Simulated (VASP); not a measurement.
Write the native input for VASP 6.6.1 that does the following.

| Property | Result |
| --- | --- |
| Task | md scan |
| Functional | PBEsol |
| Potentials or basis | VASP PAW PBE potentials, release 64 (Na_pv, H) |
| Cutoff | 340 eV |
| k mesh | 3 × 3 × 3 |
| Occupations | gaussian, width 0.03 eV |
| Spin | no spin polarisation |
| Mode name | optical mode at Gamma along [111] |
| Step ang | 0.02 |
| Start ang | -0.08 |
| Mode mass amu | 0.96566 |
| Ladder | scan |
| Ladder role | point |
| Ladder axis | k_mesh |
| Ladder value | 3 × 3 × 3 |
| Further INCAR settings | ALGO = Normal; EDIFF = 1e-07; ISYM = 0; IBRION = 0; POTIM = 1; NSW = 9 |

The structure of NaH lies in POSCAR:

```
NaH
1.0
    0.0000000000      2.4400000000      2.4400000000
    2.4400000000      0.0000000000      2.4400000000
    2.4400000000      2.4400000000      0.0000000000
Na H
1 1
Direct
   -0.0003975568     -0.0003975568     -0.0003975568
    0.5090672017      0.5090672017      0.5090672017

    0.0004850193   0.0004850193   0.0004850193
   -0.0110619861  -0.0110619861  -0.0110619861
```

These files were run (other wordings do the same):

INCAR

```
  GGA = PS
  PREC = Accurate
  ENCUT = 340
  EDIFF = 1E-7
  ALGO = Normal
  LREAL = False
  LASPH = True
  ISMEAR = 0
  SIGMA = 0.03
  ISYM = 0
  LWAVE = False
  LCHARG = False
  IBRION = 0
  SMASS = -2
  POTIM = 1
  NSW = 9
  NELMIN = 4
  KPAR = 2
```

KPOINTS

```
Automatic mesh
0
Gamma
  3 3 3
  0 0 0
```

Potentials or basis: VASP PAW PBE potentials, release 64 (Na_pv, H).

The run is started by

```sh
$ cat potpaw_PBE.64/Na_pv/POTCAR potpaw_PBE.64/H/POTCAR > POTCAR
$ mpirun -np 2 vasp_std > vasp.out
```

It took 6.7 s on 2 MPI ranks on Intel(R) Xeon(R) Platinum 8375C CPU @ 2.90GHz (Ice Lake), on a shared host, peak memory 0.12 GiB a rank.
